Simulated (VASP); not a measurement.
# YZn (Pm-3m) in VASP: notebook

YZn is run at these levels: PBEsol; tasks: single point, relaxation of cell and atoms.

Everything below comes from runs of VASP 6.6.1. Logs are shortened: lines on timing, memory, paths and dates and some standing lists are left out, and cuts for length are marked.

## Step 1: The cell of the first run

Symmetry: Pm-3m, No. 221, cubic system. Conventional cell: a = 3.522 Å, b = 3.522 Å, c = 3.522 Å, α = 90.00°, β = 90.00°, γ = 90.00°. Within 4.0 Å of Y (site symmetry m-3m) lie 8 Zn at 3.05 Å and 6 Y at 3.52 Å. Within 4.0 Å of Zn (site symmetry m-3m) lie 8 Y at 3.05 Å and 6 Zn at 3.52 Å.

## Step 2: Single point, PBEsol

Contents of INCAR:

```
SYSTEM = YZn
PREC = Accurate
ENCUT = 500
EDIFF = 1E-6
ISMEAR = -1
SIGMA = 0.05
LREAL = .FALSE.
LASPH = .TRUE.
NELM = 120
ALGO = Normal
ISIF = 2
LWAVE = .FALSE.
LCHARG = .TRUE.
GGA = PS
LELF = .TRUE.
LVHAR = .TRUE.
NBANDS = 18
GGA_COMPAT = .FALSE.
```

Contents of KPOINTS:

```
regular mesh
0
G
  10 10 10
  0 0 0
```

Contents of POSCAR:

```
YZn
1.0
    3.5221052797      0.0000000000      0.0000000000
    0.0000000000      3.5221052797      0.0000000000
    0.0000000000      0.0000000000      3.5221052797
Y Zn
1 1
Direct
    0.0000000000      0.0000000000      0.0000000000
    0.5000000000      0.5000000000      0.5000000000
```

Potentials or basis: VASP PAW PBE potentials, release 64 (Y_sv, Zn).

The run is started by

```
> cat potpaw_PBE.64/Y_sv/POTCAR potpaw_PBE.64/Zn/POTCAR > POTCAR
> mpirun -np 1 vasp_std > vasp.out
```

OUTCAR:

```text
SYSTEM = YZn
   PREC = Accurate
   ENCUT = 500
   EDIFF = 1E-6
   ISMEAR = -1
   LREAL = .FALSE.
   LASPH = .TRUE.
   NELM = 120
   ISIF = 2
   GGA = PS

 ion  position               nearest neighbor table
   1  0.000  0.000  0.000-   2 3.05   2 3.05   2 3.05   2 3.05   2 3.05   2 3.05   2 3.05   2 3.05

   2  0.500  0.500  0.500-   1 3.05   1 3.05   1 3.05   1 3.05   1 3.05   1 3.05   1 3.05   1 3.05

  LATTYP: Found a simple cubic cell.
 ALAT       =     3.5221052797

  Lattice vectors:

 A1 = (   3.5221052797,   0.0000000000,   0.0000000000)
 A2 = (   0.0000000000,   3.5221052797,   0.0000000000)
 A3 = (   0.0000000000,   0.0000000000,   3.5221052797)

Analysis of symmetry for initial positions (statically):
=====================================================================
 Subroutine PRICEL returns:
 Original cell was already a primitive cell.

 Routine SETGRP: Setting up the symmetry group for a
 simple cubic supercell.

 Subroutine GETGRP returns: Found 48 space group operations
 (whereof 48 operations were pure point group operations)
 out of a pool of 48 trial point group operations.

The static configuration has the point symmetry O_h .

Analysis of symmetry for dynamics (positions and initial velocities):
=====================================================================
 Subroutine PRICEL returns:
 Original cell was already a primitive cell.

 Routine SETGRP: Setting up the symmetry group for a
 simple cubic supercell.

 Subroutine GETGRP returns: Found 48 space group operations
 (whereof 48 operations were pure point group operations)
 out of a pool of 48 trial point group operations.

The dynamic configuration has the point symmetry O_h .

 Subroutine INISYM returns: Found 48 space group operations
 (whereof 48 operations are pure point group operations),
 and found     1 'primitive' translations

----------------------------------------------------------------------------------------

                                     Primitive cell

  volume of cell :      43.6925

  direct lattice vectors                    reciprocal lattice vectors
     3.522105280  0.000000000  0.000000000     0.283921098  0.000000000  0.000000000
     0.000000000  3.522105280  0.000000000     0.000000000  0.283921098  0.000000000
     0.000000000  0.000000000  3.522105280     0.000000000  0.000000000  0.283921098

  length of vectors
     3.522105280  3.522105280  3.522105280     0.283921098  0.283921098  0.283921098

  position of ions in fractional coordinates (direct lattice)
     0.000000000  0.000000000  0.000000000
     0.500000000  0.500000000  0.500000000

  ion indices of the primitive-cell ions
   primitive index   ion index
                 1           1
                 2           2

----------------------------------------------------------------------------------------

 KPOINTS: regular mesh

Automatic generation of k-mesh.
 Grid dimensions read from file:
 generate k-points for:   10   10   10

 Generating k-lattice:

  Cartesian coordinates                     Fractional coordinates (reciprocal lattice)
     0.028392110  0.000000000  0.000000000     0.100000000  0.000000000  0.000000000
     0.000000000  0.028392110  0.000000000     0.000000000  0.100000000  0.000000000
     0.000000000  0.000000000  0.028392110     0.000000000  0.000000000  0.100000000

  Length of vectors
     0.028392110  0.028392110  0.028392110

  Shift w.r.t. Gamma in fractional coordinates (k-lattice)
     0.000000000  0.000000000  0.000000000

 Subroutine IBZKPT returns following result:
 ===========================================

 Found     56 irreducible k-points:

 Following reciprocal coordinates:
            Coordinates               Weight
  0.000000  0.000000  0.000000      1.000000
  0.100000  0.000000  0.000000      6.000000
  0.200000  0.000000  0.000000      6.000000
  0.300000  0.000000  0.000000      6.000000
  0.400000  0.000000  0.000000      6.000000
  0.500000  0.000000  0.000000      3.000000
[... 16 lines left out ...]
  0.200000  0.100000  0.100000     24.000000
  0.300000  0.100000  0.100000     24.000000
 [... further k-points ...]
   k-points           NKPTS =     56   k-points in BZ     NKDIM =     56   number of bands    NBANDS=     18
   number of dos      NEDOS =    301   number of ions     NIONS =      2
   total plane-waves  NPLWV =  21952
   dimension x,y,z NGX =    28 NGY =   28 NGZ =   28
   dimension x,y,z NGXF=    56 NGYF=   56 NGZF=   56
   ions per type =               1   1
   NGX,Y,Z   is equivalent  to a cutoff of  13.22, 13.22, 13.22 a.u.
   NGXF,Y,Z  is equivalent  to a cutoff of  26.43, 26.43, 26.43 a.u.
 SYSTEM =  YZn
   PREC   = accura    normal or accurate (medium, high low for compatibility)
   ISTART =      0    job   : 0-new  1-cont  2-samecut
   ICHARG =      2    charge: 1-file 2-atom 10-const
   ISPIN  =      1    spin polarized calculation?
   LNONCOLLINEAR =      F non collinear calculations
   LSORBIT =      F    spin-orbit coupling
   LASPH  =      T    aspherical Exc in radial PAW
   ENCUT  =  500.0 eV  36.75 Ry    6.06 a.u.   6.42  6.42  6.42*2*pi/ulx,y,z
   NELM   =    120;   NELMIN=  2; NELMDL= -5     # of ELM steps
   EDIFF  = 0.1E-05   stopping-criterion for ELM
   LREAL  =      F    real-space projection
   EDIFFG = 0.1E-04   stopping-criterion for IOM
   NSW    =      0    number of steps for IOM
   IBRION =     -1    ionic relax: 0-MD 1-quasi-New 2-CG
   NFREE  =      0    steps in history (QN), initial steepest desc. (CG)
   ISIF   =      2    stress and relaxation
   ISYM   =      2    0-nonsym 1-usesym 2-fastsym
   POTIM  = 0.5000    time-step for ionic-motion
   TEBEG  =    0.0;   TEEND  =   0.0 temperature during run
   PSTRESS=    0.0 pullay stress
   NELECT =      23.0000    total number of electrons
   NUPDOWN=      -1.0000    fix difference up-down
   EMIN   =  10.00;   EMAX   =-10.00  energy-range for DOS
   EFERMI =   0.00;   METHOD = LEGACY
   ISMEAR =    -1;   SIGMA  =   0.05  broadening in eV -4-tet -1-fermi 0-gaus
   EFERMI_NEDOS =   21; number of points for ismear=-14 and -15
   IALGO  =     38    algorithm
   IMIX   =      4    mixing-type and parameters
     AMIX     =   0.40;   BMIX     =  1.00
     AMIX_MAG =   1.60;   BMIX_MAG =  1.00
  volume/ion in A,a.u.               =      21.85       147.43
  Fermi-wavevector in a.u.,A,eV,Ry     =   1.321849  2.497932 23.773245  1.747284
  Thomas-Fermi vector in A             =   2.451573
   LORBIT       =      0    0 simple, 1 ext, 2 COOP (PROOUT), +10 PAW based schemes
   GGA     = PS    functional components
   LHFCALC =     F    Hartree Fock is set to
   AEXX    =    0.0000 exact exchange contribution
   IVDW    =     0    specifies the selected vdW correction
   LEPSILON=     F    determine dielectric tensor
   LRPA    =     F    only Hartree local field effects (RPA)
 non-spin polarized calculation
  energy-cutoff  :      500.00
  volume of cell :       43.69
 maximum number of plane-waves:      1141
 NGX is ok and might be reduce to    28
   NGX = 13   NGY = 13   NGZ = 13

 number of electron      23.0000026 magnetization

 Free energy of the ion-electron system (eV)
  ---------------------------------------------------
  ext. energy  EPLUGINS =         0.00000000
  ---------------------------------------------------
  free energy    TOTEN  =        -9.13374577 eV

  energy without entropy =       -9.11121075  energy(sigma->0) =       -9.12247826

 E-fermi :   3.2627     XC(G=0): -10.6752

 val. band max:        3.2491791415   @ k =   0.1000   0.1000   0.1000
 cond. band min:       3.2658967407   @ k =   0.5000   0.4000   0.0000
 fundamental gap:      0.0167175993
 Fermi energy:         3.2626610284

 k-point     1 :       0.0000    0.0000    0.0000
  band No.  band energies     occupation
      1     -39.2432      2.00000
      2     -19.1088      2.00000
      3     -19.1088      2.00000
      4     -19.1088      2.00000
      5      -3.9179      2.00000
      6      -3.8616      2.00000
[... 10 lines left out ...]
     17       8.1243      0.00000
     18       8.1243      0.00000

 k-point     2 :       0.1000    0.0000    0.0000
  band No.  band energies     occupation
      1     -39.2404      2.00000
      2     -19.1485      2.00000
      3     -19.1055      2.00000
      4     -19.1055      2.00000
      5      -3.8545      2.00000
      6      -3.8430      2.00000
[... 10 lines left out ...]
     17       9.0855      0.00000
     18       9.0855      0.00000

 k-point     3 :       0.2000    0.0000    0.0000
  band No.  band energies     occupation
      1     -39.2332      2.00000
      2     -19.2507      2.00000
      3     -19.0969      2.00000
      4     -19.0969      2.00000
      5      -3.8358      2.00000
      6      -3.7923      2.00000
[... 10 lines left out ...]
     17      10.2771      0.00000
     18      10.2771      0.00000

 k-point     4 :       0.3000    0.0000    0.0000
  band No.  band energies     occupation
      1     -39.2242      2.00000
      2     -19.3740      2.00000
      3     -19.0862      2.00000
      4     -19.0862      2.00000
      5      -3.8127      2.00000
      6      -3.7321      2.00000
[... 375 lines left out ...]
      4     -19.1382      2.00000
      5      -3.8206      2.00000
      6      -3.8206      2.00000
[... 10 lines left out ...]
     17       9.0663      0.00000
     18       9.3357      0.00000

 k-point    23 :       0.2000    0.1000    0.1000
  band No.  band energies     occupation
      1     -39.2277      2.00000
      2     -19.2425      2.00000
      3     -19.1340      2.00000
      4     -19.1292      2.00000
      5      -3.8058      2.00000
      6      -3.7699      2.00000
[... 10 lines left out ...]
     17       9.9762      0.00000
     18      10.2667      0.00000

 k-point    24 :       0.3000    0.1000    0.1000
  band No.  band energies     occupation
      1     -39.2188      2.00000
      2     -19.3638      2.00000
      3     -19.1220      2.00000
      4     -19.1180      2.00000
      5      -3.7874      2.00000
      6      -3.7158      2.00000
[... 10 lines left out ...]
     17      10.6779      0.00000
     18      11.3977      0.00000

 [... further k-points ...]

------------------------ aborting loop because EDIFF is reached ----------------------------------------

  FORCE on cell =-STRESS in cart. coord.  units (eV):
  Direction    XX          YY          ZZ          XY          YZ          ZX
  --------------------------------------------------------------------------------------
  -------------------------------------------------------------------------------------
  Total       -0.0152012     -0.0152012     -0.0152012      0.0000000      0.0000000     -0.0000000
  in kB       -0.5574189     -0.5574189     -0.5574189      0.0000000      0.0000000     -0.0000000
  external PRESSURE =      -0.5574189 kB  Pullay stress =       0.0000000 kB

 VOLUME and BASIS-vectors are now :
 -----------------------------------------------------------------------------
  energy-cutoff  :      500.00
  volume of cell :       43.69
      direct lattice vectors                 reciprocal lattice vectors
     3.522105280  0.000000000  0.000000000     0.283921098  0.000000000  0.000000000
     0.000000000  3.522105280  0.000000000     0.000000000  0.283921098  0.000000000
     0.000000000  0.000000000  3.522105280     0.000000000  0.000000000  0.283921098

 POSITION                                       TOTAL-FORCE (eV/Angst)
 -----------------------------------------------------------------------------------
      0.00000      0.00000      0.00000         0.000000      0.000000      0.000000
      1.76105      1.76105      1.76105         0.000000      0.000000      0.000000
 -----------------------------------------------------------------------------------
    total drift:                                0.000000      0.000000      0.000000

  FREE ENERGIE OF THE ION-ELECTRON SYSTEM (eV)
  ---------------------------------------------------
  free  energy   TOTEN  =        -9.1337457654 eV

  energy  without entropy=       -9.1112107462  energy(sigma->0) =       -9.12247826
```

It took 98 s on 1 thread of Intel Xeon 8481C, shared host; peak memory 0.2 GiB.

What came out:

| Property | Result |
| --- | --- |
| Free energy | -9.1337 eV |
| Pressure | -0.1 GPa |
| Band gap on the k mesh | zero (an odd number of electrons rules out a gap without spin polarisation) |

Levels at points of the mesh, in eV from the Fermi level:
```
           k point  band 10  band 11  band 12  band 13  band 14  band 15
(0.00, 0.00, 0.00)    -6.91    -0.06    -0.06     4.46     4.46     4.46
(0.50, 0.00, 0.00)    -4.08    -3.46     0.39     1.45     1.45     4.58
(0.50, 0.50, 0.00)    -4.03    -0.12    -0.12     0.19     2.91     2.91
(0.50, 0.50, 0.50)    -1.98    -1.98    -1.98    -0.39     5.45     5.45
```

Caveat: the PAW data sets were made with another functional, which shifts forces and pressure a little.

## Step 3: Relaxation of cell and atoms, PBEsol

This run uses another cell than the first one, of 22.56 Å³/atom.

Contents of INCAR:

```
SYSTEM = YZn
PREC = Accurate
ENCUT = 500
EDIFF = 1E-7
ISMEAR = -1
SIGMA = 0.05
LREAL = .False.
LASPH = .True.
NELM = 120
ALGO = Normal
ISIF = 3
LWAVE = .False.
LCHARG = .False.
GGA = PS
IBRION = 2
NSW = 100
EDIFFG = -0.002
GGA_COMPAT = .False.
NELMIN = 4
```

Contents of KPOINTS:

```
regular mesh
0
Gamma
  10 10 10
  0 0 0
```

Contents of POSCAR:

```
YZn
1.0
    3.5600000000      0.0000000000      0.0000000000
    0.0000000000      3.5600000000      0.0000000000
    0.0000000000      0.0000000000      3.5600000000
Y Zn
1 1
Direct
    0.0000000000      0.0000000000      0.0000000000
    0.5000000000      0.5000000000      0.5000000000
```

Potentials or basis: VASP PAW PBE potentials, release 64 (Y_sv, Zn).

The run is started by

```
> cat potpaw_PBE.64/Y_sv/POTCAR potpaw_PBE.64/Zn/POTCAR > POTCAR
> mpirun -np 1 vasp_std > vasp.out
```

Wall time 84 s (1 thread of Intel Xeon 8481C, shared host); peak memory 0.2 GiB.

The run converged. Its results:

```
Free energy                           : -9.1339 eV
Relaxed volume                        : 21.83 Å³/atom
Relaxed cell                          : a = 3.521 Å, b = 3.521 Å, c = 3.521 Å, α = 90.00°, β = 90.00°, γ = 90.00°
Space group after relaxing (to 0.1 Å) : Pm-3m (No. 221)
Energy gained by relaxing             : 4.8 meV/atom
Ionic steps                           : 3
Pressure after relaxing               : 0.0 GPa
Band gap on the k mesh                : zero (an odd number of electrons rules out a gap without spin polarisation)
```

Step by step:
```tsv
step	energy change (eV)	largest force (eV/Å)	pressure (GPa)	volume (Å³)
1	0.0000	0.0000	-2.05	45.12
2	-0.0089	0.0000	0.61	43.26
3	-0.0096	0.0000	0.00	43.65
```

Final structure:
```
Y Zn
1.0
     3.52103    0.00000    0.00000
     0.00000    3.52103    0.00000
     0.00000    0.00000    3.52103
Y Zn
1 1
Direct
  0.00000 0.00000 0.00000
  0.50000 0.50000 0.50000
```

Levels at points of the mesh, in eV from the Fermi level:
```
           k point  band 10  band 11  band 12  band 13  band 14  band 15
(0.00, 0.00, 0.00)    -6.91    -0.06    -0.06     4.46     4.46     4.46
(0.50, 0.00, 0.00)    -4.08    -3.46     0.39     1.45     1.45     4.59
(0.50, 0.50, 0.00)    -4.03    -0.12    -0.12     0.20     2.91     2.91
(0.50, 0.50, 0.50)    -1.98    -1.98    -1.98    -0.39     5.45     5.45
```

Caveat: the PAW data sets were made with another functional, which shifts forces and pressure a little.
